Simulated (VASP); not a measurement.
# Ta2O5 (Pm) in VASP: single point with r2SCAN

Aim: the single point of Ta2O5 with r2SCAN.

All numbers are computed with VASP 6.6.1; they aren't measurements. Logs are shortened: lines on timing, memory, paths and dates and some standing lists are left out, and cuts for length are marked.

### Step 1. The cell of the first run

The structure is monoclinic, space group Pm (No. 6). Conventional cell: a = 3.666 Å, b = 3.857 Å, c = 6.456 Å, α = 90.00°, β = 90.00°, γ = 90.00°. Within 2.5 Å of Ta (site symmetry m) lie 6 O at 1.87 to 2.47 Å. Ta (site symmetry m) has 6 O at 1.83 to 2.07 Å within 2.4 Å. Within 2.6 Å of O (site symmetry m) lie 2 Ta at 1.95 Å. Within 3.0 Å of O (site symmetry m) lie 3 Ta at 2.06 to 2.47 Å and 9 O at 2.32 to 2.90 Å. O (site symmetry m) has 2 Ta at 1.93 Å and 4 O at 2.66 Å within 2.7 Å. Within 2.4 Å of O (site symmetry m) lie 2 Ta at 1.83 Å. O (site symmetry m) has 3 Ta at 1.87 to 2.31 Å and 1 O at 2.32 Å within 2.5 Å.

### Step 2. Single point, r2SCAN (atom 1 (Ta) moved -0.300 Å towards its neighbour atom 4 (O) at 2.169 Å)

POSCAR

```
Ta2O5
1.0
    3.6656528721      0.0000000000      0.0000000000
    0.0000000000      3.8573466781      0.0000000000
    0.0000000000      0.0000000000      6.4561877307
Ta O
2 5
Direct
    0.5691547475      0.0000000000      0.4751503262
    0.0000000000      0.0000000000      0.0000000000
    0.5000000000      0.5000000000      0.5000000000
    0.0000000000      0.0000000000      0.6796671575
    0.0000000000      0.5000000000      0.0000000000
    0.5000000000      0.0000000000      0.0000000000
    0.0000000000      0.0000000000      0.3203328425
```

INCAR.step1

```
SYSTEM = Ta2O5
PREC = Accurate
ENCUT = 520
ISMEAR = 0
SIGMA = 0.05
LREAL = .False.
LASPH = .True.
NELM = 80
NBANDS = 35
GGA = PE
ALGO = Normal
EDIFF = 1E-4
LWAVE = .True.
LCHARG = .False.
```

INCAR.step2

```
SYSTEM = Ta2O5
PREC = Accurate
ENCUT = 520
EDIFF = 1E-6
ISMEAR = 0
SIGMA = 0.05
LREAL = .False.
LASPH = .True.
NELM = 80
ALGO = Normal
ISIF = 2
LWAVE = .False.
LCHARG = .True.
METAGGA = R2SCAN
LMIXTAU = .True.
LELF = .True.
LVHAR = .True.
NBANDS = 35
ISTART = 1
```

KPOINTS

```
Automatic mesh
0
Gamma
  8 8 4
  0 0 0
```

Potentials or basis: VASP PAW PBE potentials, release 64 (Ta_pv, O).

Launch:

```
$ cat potpaw_PBE.64/Ta_pv/POTCAR potpaw_PBE.64/O/POTCAR > POTCAR
$ cp INCAR.step1 INCAR
$ mpirun -np 1 vasp_std > vasp.out
$ cp INCAR.step2 INCAR
$ mpirun -np 1 vasp_std > vasp.out
```

OUTCAR:

```text
SYSTEM = Ta2O5
   PREC = Accurate
   ENCUT = 520
   EDIFF = 1E-6
   ISMEAR = 0
   LREAL = .False.
   LASPH = .True.
   NELM = 80
   ISIF = 2
   METAGGA = R2SCAN
   ISTART = 1

 ion  position               nearest neighbor table
   1  0.569  0.000  0.475-   7 1.87   3 1.95   3 1.95   4 2.06   7 2.31   4 2.47   2 3.45
   2  0.000  0.000  0.000-   6 1.83   6 1.83   5 1.93   5 1.93   4 2.07   7 2.07   1 3.45
   3  0.500  0.500  0.500-   1 1.95   1 1.95
   4  0.000  0.000  0.680-   1 2.06   2 2.07   1 2.47
   5  0.000  0.500  0.000-   2 1.93   2 1.93
   6  0.500  0.000  0.000-   2 1.83   2 1.83
   7  0.000  0.000  0.320-   1 1.87   2 2.07   1 2.31

  LATTYP: Found a simple orthorhombic cell.
 ALAT       =     3.6656528721
 B/A-ratio  =     1.0522945878
 C/A-ratio  =     1.7612654433

  Lattice vectors:

 A1 = (   3.6656528721,   0.0000000000,   0.0000000000)
 A2 = (   0.0000000000,   3.8573466781,   0.0000000000)
 A3 = (   0.0000000000,   0.0000000000,   6.4561877307)

Analysis of symmetry for initial positions (statically):
=====================================================================
 Subroutine PRICEL returns:
 Original cell was already a primitive cell.

 Routine SETGRP: Setting up the symmetry group for a
 simple orthorhombic supercell.

 Subroutine GETGRP returns: Found  2 space group operations
 (whereof  2 operations were pure point group operations)
 out of a pool of  8 trial point group operations.

The static configuration has the point symmetry C_1h.

Analysis of symmetry for dynamics (positions and initial velocities):
=====================================================================
 Subroutine PRICEL returns:
 Original cell was already a primitive cell.

 Routine SETGRP: Setting up the symmetry group for a
 simple orthorhombic supercell.

 Subroutine GETGRP returns: Found  2 space group operations
 (whereof  2 operations were pure point group operations)
 out of a pool of  8 trial point group operations.

The dynamic configuration has the point symmetry C_1h.

 Subroutine INISYM returns: Found  2 space group operations
 (whereof  2 operations are pure point group operations),
 and found     1 'primitive' translations

----------------------------------------------------------------------------------------

                                     Primitive cell

  volume of cell :      91.2885

  direct lattice vectors                    reciprocal lattice vectors
     3.665652872  0.000000000  0.000000000     0.272802700  0.000000000  0.000000000
     0.000000000  3.857346678  0.000000000     0.000000000  0.259245560  0.000000000
     0.000000000  0.000000000  6.456187731     0.000000000  0.000000000  0.154890168

  length of vectors
     3.665652872  3.857346678  6.456187731     0.272802700  0.259245560  0.154890168

  position of ions in fractional coordinates (direct lattice)
     0.569154748  0.000000000  0.475150326
     0.000000000  0.000000000  0.000000000
     0.500000000  0.500000000  0.500000000
     0.000000000  0.000000000  0.679667157
     0.000000000  0.500000000  0.000000000
     0.500000000  0.000000000  0.000000000
     0.000000000  0.000000000  0.320332843

  ion indices of the primitive-cell ions
   primitive index   ion index
                 1           1
                 2           2
                 3           3
                 4           4
                 5           5
                 6           6
                 7           7

----------------------------------------------------------------------------------------

 KPOINTS: Automatic mesh

Automatic generation of k-mesh.
 Grid dimensions read from file:
 generate k-points for:    8    8    4

 Generating k-lattice:

  Cartesian coordinates                     Fractional coordinates (reciprocal lattice)
     0.034100337  0.000000000  0.000000000     0.125000000  0.000000000  0.000000000
     0.000000000  0.032405695  0.000000000     0.000000000  0.125000000  0.000000000
     0.000000000  0.000000000  0.038722542     0.000000000  0.000000000  0.250000000

  Length of vectors
     0.034100337  0.032405695  0.038722542

  Shift w.r.t. Gamma in fractional coordinates (k-lattice)
     0.000000000  0.000000000  0.000000000

 Subroutine IBZKPT returns following result:
 ===========================================

 Found     90 irreducible k-points:

 Following reciprocal coordinates:
            Coordinates               Weight
  0.000000  0.000000  0.000000      1.000000
  0.125000  0.000000  0.000000      2.000000
  0.250000  0.000000  0.000000      2.000000
  0.375000  0.000000  0.000000      2.000000
  0.500000  0.000000  0.000000      1.000000
  0.000000  0.125000  0.000000      2.000000
[... 16 lines left out ...]
  0.250000  0.500000  0.000000      2.000000
  0.375000  0.500000  0.000000      2.000000
 [... further k-points ...]
   k-points           NKPTS =     90   k-points in BZ     NKDIM =     90   number of bands    NBANDS=     35
   number of dos      NEDOS =    301   number of ions     NIONS =      7
   total plane-waves  NPLWV =  40320
   dimension x,y,z NGX =    28 NGY =   30 NGZ =   48
   dimension x,y,z NGXF=    56 NGYF=   60 NGZF=   96
   ions per type =               2   5
   NGX,Y,Z   is equivalent  to a cutoff of  12.70, 12.93, 12.36 a.u.
   NGXF,Y,Z  is equivalent  to a cutoff of  25.40, 25.86, 24.72 a.u.
 SYSTEM =  Ta2O5
   PREC   = accura    normal or accurate (medium, high low for compatibility)
   ISTART =      1    job   : 0-new  1-cont  2-samecut
   ICHARG =      0    charge: 1-file 2-atom 10-const
   ISPIN  =      1    spin polarized calculation?
   LNONCOLLINEAR =      F non collinear calculations
   LSORBIT =      F    spin-orbit coupling
   LASPH  =      T    aspherical Exc in radial PAW
   ENCUT  =  520.0 eV  38.22 Ry    6.18 a.u.   6.82  7.17 12.00*2*pi/ulx,y,z
   NELM   =     80;   NELMIN=  2; NELMDL=  0     # of ELM steps
   EDIFF  = 0.1E-05   stopping-criterion for ELM
   LREAL  =      F    real-space projection
   EDIFFG = 0.1E-04   stopping-criterion for IOM
   NSW    =      0    number of steps for IOM
   IBRION =     -1    ionic relax: 0-MD 1-quasi-New 2-CG
   NFREE  =      0    steps in history (QN), initial steepest desc. (CG)
   ISIF   =      2    stress and relaxation
   ISYM   =      2    0-nonsym 1-usesym 2-fastsym
   POTIM  = 0.5000    time-step for ionic-motion
   TEBEG  =    0.0;   TEEND  =   0.0 temperature during run
   PSTRESS=    0.0 pullay stress
   NELECT =      52.0000    total number of electrons
   NUPDOWN=      -1.0000    fix difference up-down
   EMIN   =  10.00;   EMAX   =-10.00  energy-range for DOS
   EFERMI =   0.00;   METHOD = LEGACY
   ISMEAR =     0;   SIGMA  =   0.05  broadening in eV -4-tet -1-fermi 0-gaus
   EFERMI_NEDOS =   21; number of points for ismear=-14 and -15
   IALGO  =     38    algorithm
   IMIX   =      4    mixing-type and parameters
     AMIX     =   0.40;   BMIX     =  1.00
     AMIX_MAG =   1.60;   BMIX_MAG =  1.00
  volume/ion in A,a.u.               =      13.04        88.01
  Fermi-wavevector in a.u.,A,eV,Ry     =   1.357075  2.564500 25.057209  1.841653
  Thomas-Fermi vector in A             =   2.484024
   LORBIT       =      0    0 simple, 1 ext, 2 COOP (PROOUT), +10 PAW based schemes
   METAGGA = R2SCAN    functional components
   LHFCALC =     F    Hartree Fock is set to
   AEXX    =    0.0000 exact exchange contribution
   IVDW    =     0    specifies the selected vdW correction
   LEPSILON=     F    determine dielectric tensor
   LRPA    =     F    only Hartree local field effects (RPA)
 non-spin polarized calculation
 Gauss-broadening in eV      SIGMA  =   0.05
  energy-cutoff  :      520.00
  volume of cell :       91.29
 maximum number of plane-waves:      2494
 NGX is ok and might be reduce to    28
   NGX = 13   NGY = 15   NGZ = 25

 number of electron      52.0000007 magnetization

 Free energy of the ion-electron system (eV)
  ---------------------------------------------------
  ext. energy  EPLUGINS =         0.00000000
  ---------------------------------------------------
  free energy    TOTEN  =      -146.40659872 eV

  energy without entropy =     -146.40659872  energy(sigma->0) =     -146.40659872

 E-fermi :   2.1567     XC(G=0): -11.0993

 val. band max:        1.9397050493   @ k =   0.5000   0.5000   0.5000
 cond. band min:       3.3072257123   @ k =   0.5000   0.0000   0.0000
 fundamental gap:      1.3675206630
 Fermi energy:         2.1567000058

 k-point     1 :       0.0000    0.0000    0.0000
  band No.  band energies     occupation
      1     -35.6288      2.00000
      2     -35.3283      2.00000
      3     -35.2558      2.00000
      4     -33.7306      2.00000
      5     -33.6244      2.00000
      6     -33.3766      2.00000
[... 27 lines left out ...]
     34       8.5100      0.00000
     35       9.2048      0.00000

 k-point     2 :       0.1250    0.0000    0.0000
  band No.  band energies     occupation
      1     -35.6275      2.00000
      2     -35.3449      2.00000
      3     -35.2550      2.00000
      4     -33.7740      2.00000
      5     -33.6232      2.00000
      6     -33.3750      2.00000
[... 27 lines left out ...]
     34       8.5349      0.00000
     35       8.8572      0.00000

 k-point     3 :       0.2500    0.0000    0.0000
  band No.  band energies     occupation
      1     -35.6253      2.00000
      2     -35.3837      2.00000
      3     -35.2532      2.00000
      4     -33.8767      2.00000
      5     -33.6199      2.00000
      6     -33.3709      2.00000
[... 27 lines left out ...]
     34       8.4569      0.00000
     35       8.9078      0.00000
[... 723 lines left out ...]
 k-point    23 :       0.2500    0.5000    0.0000
  band No.  band energies     occupation
      1     -35.6204      2.00000
      2     -35.3799      2.00000
      3     -35.3788      2.00000
      4     -33.8712      2.00000
      5     -33.6144      2.00000
      6     -33.5169      2.00000
[... 27 lines left out ...]
     34       8.8182      0.00000
     35      10.9822      0.00000

 k-point    24 :       0.3750    0.5000    0.0000
  band No.  band energies     occupation
      1     -35.6203      2.00000
      2     -35.4148      2.00000
      3     -35.3777      2.00000
      4     -33.9705      2.00000
      5     -33.6111      2.00000
      6     -33.5124      2.00000
[... 27 lines left out ...]
     34       9.6270      0.00000
     35      10.9333      0.00000

 [... further k-points ...]
[... 5 lines left out ...]
  --------------------------------------------------------------------------------------
  -------------------------------------------------------------------------------------
  Total        7.2002883     -1.7051248      1.5471876      0.0000000      0.0000000     -3.1052112
  in kB      126.3700949    -29.9261320     27.1542251      0.0000000      0.0000000    -54.4986281
  external PRESSURE =      41.1993960 kB  Pullay stress =       0.0000000 kB

 VOLUME and BASIS-vectors are now :
 -----------------------------------------------------------------------------
  energy-cutoff  :      520.00
  volume of cell :       91.29
      direct lattice vectors                 reciprocal lattice vectors
     3.665652872  0.000000000  0.000000000     0.272802700  0.000000000  0.000000000
     0.000000000  3.857346678  0.000000000     0.000000000  0.259245560  0.000000000
     0.000000000  0.000000000  6.456187731     0.000000000  0.000000000  0.154890168

 POSITION                                       TOTAL-FORCE (eV/Angst)
 -----------------------------------------------------------------------------------
      2.08632      0.00000      3.06766         0.959395      0.000000      2.656956
      0.00000      0.00000      0.00000        -0.017267      0.000000     -2.210620
      1.83283      1.92867      3.22809        -0.055407      0.000000     -0.559210
      0.00000      0.00000      4.38806        -1.504491      0.000000      0.082180
      0.00000      1.92867      0.00000        -0.003813      0.000000      0.403358
      1.83283      0.00000      0.00000        -0.058748      0.000000      0.794282
      0.00000      0.00000      2.06813         0.680331      0.000000     -1.166947
 -----------------------------------------------------------------------------------
    total drift:                                0.000257      0.000000      0.000063

  FREE ENERGIE OF THE ION-ELECTRON SYSTEM (eV)
  ---------------------------------------------------
  free  energy   TOTEN  =      -146.4065987221 eV

  energy  without entropy=     -146.4065987221  energy(sigma->0) =     -146.40659872
```

It took 6.4 min on 1 thread of Intel Xeon 6975P-C (Granite Rapids), shared host; peak memory 0.36 GiB.

Results:

```
Free energy            : -146.4066 eV
Pressure               : 4.1 GPa
Largest force          : 2.825 eV/Å
Band gap on the k mesh : 1.37 eV (least direct gap 1.55 eV)
```

Forces on the atoms (eV/Å):
```
Ta   0.959  0.000  2.657
Ta  -0.017  0.000 -2.211
O   -0.055  0.000 -0.559
O   -1.504  0.000  0.082
O   -0.004  0.000  0.403
O   -0.059  0.000  0.794
O    0.680  0.000 -1.167
```

Stress tensor (GPa, compression positive):
```
12.64  0.00 -5.45
 0.00 -2.99  0.00
-5.45  0.00  2.72
```

Levels at points of the mesh, in eV from the valence-band top:
| k point | band 24 | band 25 | band 26 | band 27 | band 28 | band 29 |
| --- | --- | --- | --- | --- | --- | --- |
| (0.00, 0.00, 0.00) | -1.15 | -0.95 | -0.76 | 1.68 | 1.89 | 2.65 |
| (0.50, 0.00, 0.00) | -1.66 | -1.35 | -1.26 | 1.37 | 1.55 | 3.60 |
| (0.00, 0.50, 0.00) | -1.77 | -1.64 | -0.88 | 1.86 | 2.68 | 4.27 |
| (0.50, 0.50, 0.00) | -1.76 | -0.93 | 0.00 | 1.55 | 4.02 | 4.26 |
| (0.00, 0.00, 0.50) | -1.42 | -0.96 | -0.76 | 1.89 | 2.19 | 2.76 |
| (0.50, 0.00, 0.50) | -1.63 | -1.36 | -1.24 | 1.40 | 1.82 | 2.65 |
| (0.00, 0.50, 0.50) | -2.07 | -1.80 | -1.25 | 2.33 | 3.26 | 4.24 |
| (0.50, 0.50, 0.50) | -2.62 | -0.85 | 0.00 | 1.84 | 3.96 | 4.04 |

Caveat: the cell differs from its parent crystal (atom 1 (Ta) moved -0.300 Å towards its neighbour atom 4 (O) at 2.169 Å); the stress differs along the axes, from -3 to 13 GPa; the PAW data sets were made with another functional, which shifts forces and pressure a little; spin-orbit coupling is left out, which moves the levels of the heavy elements.
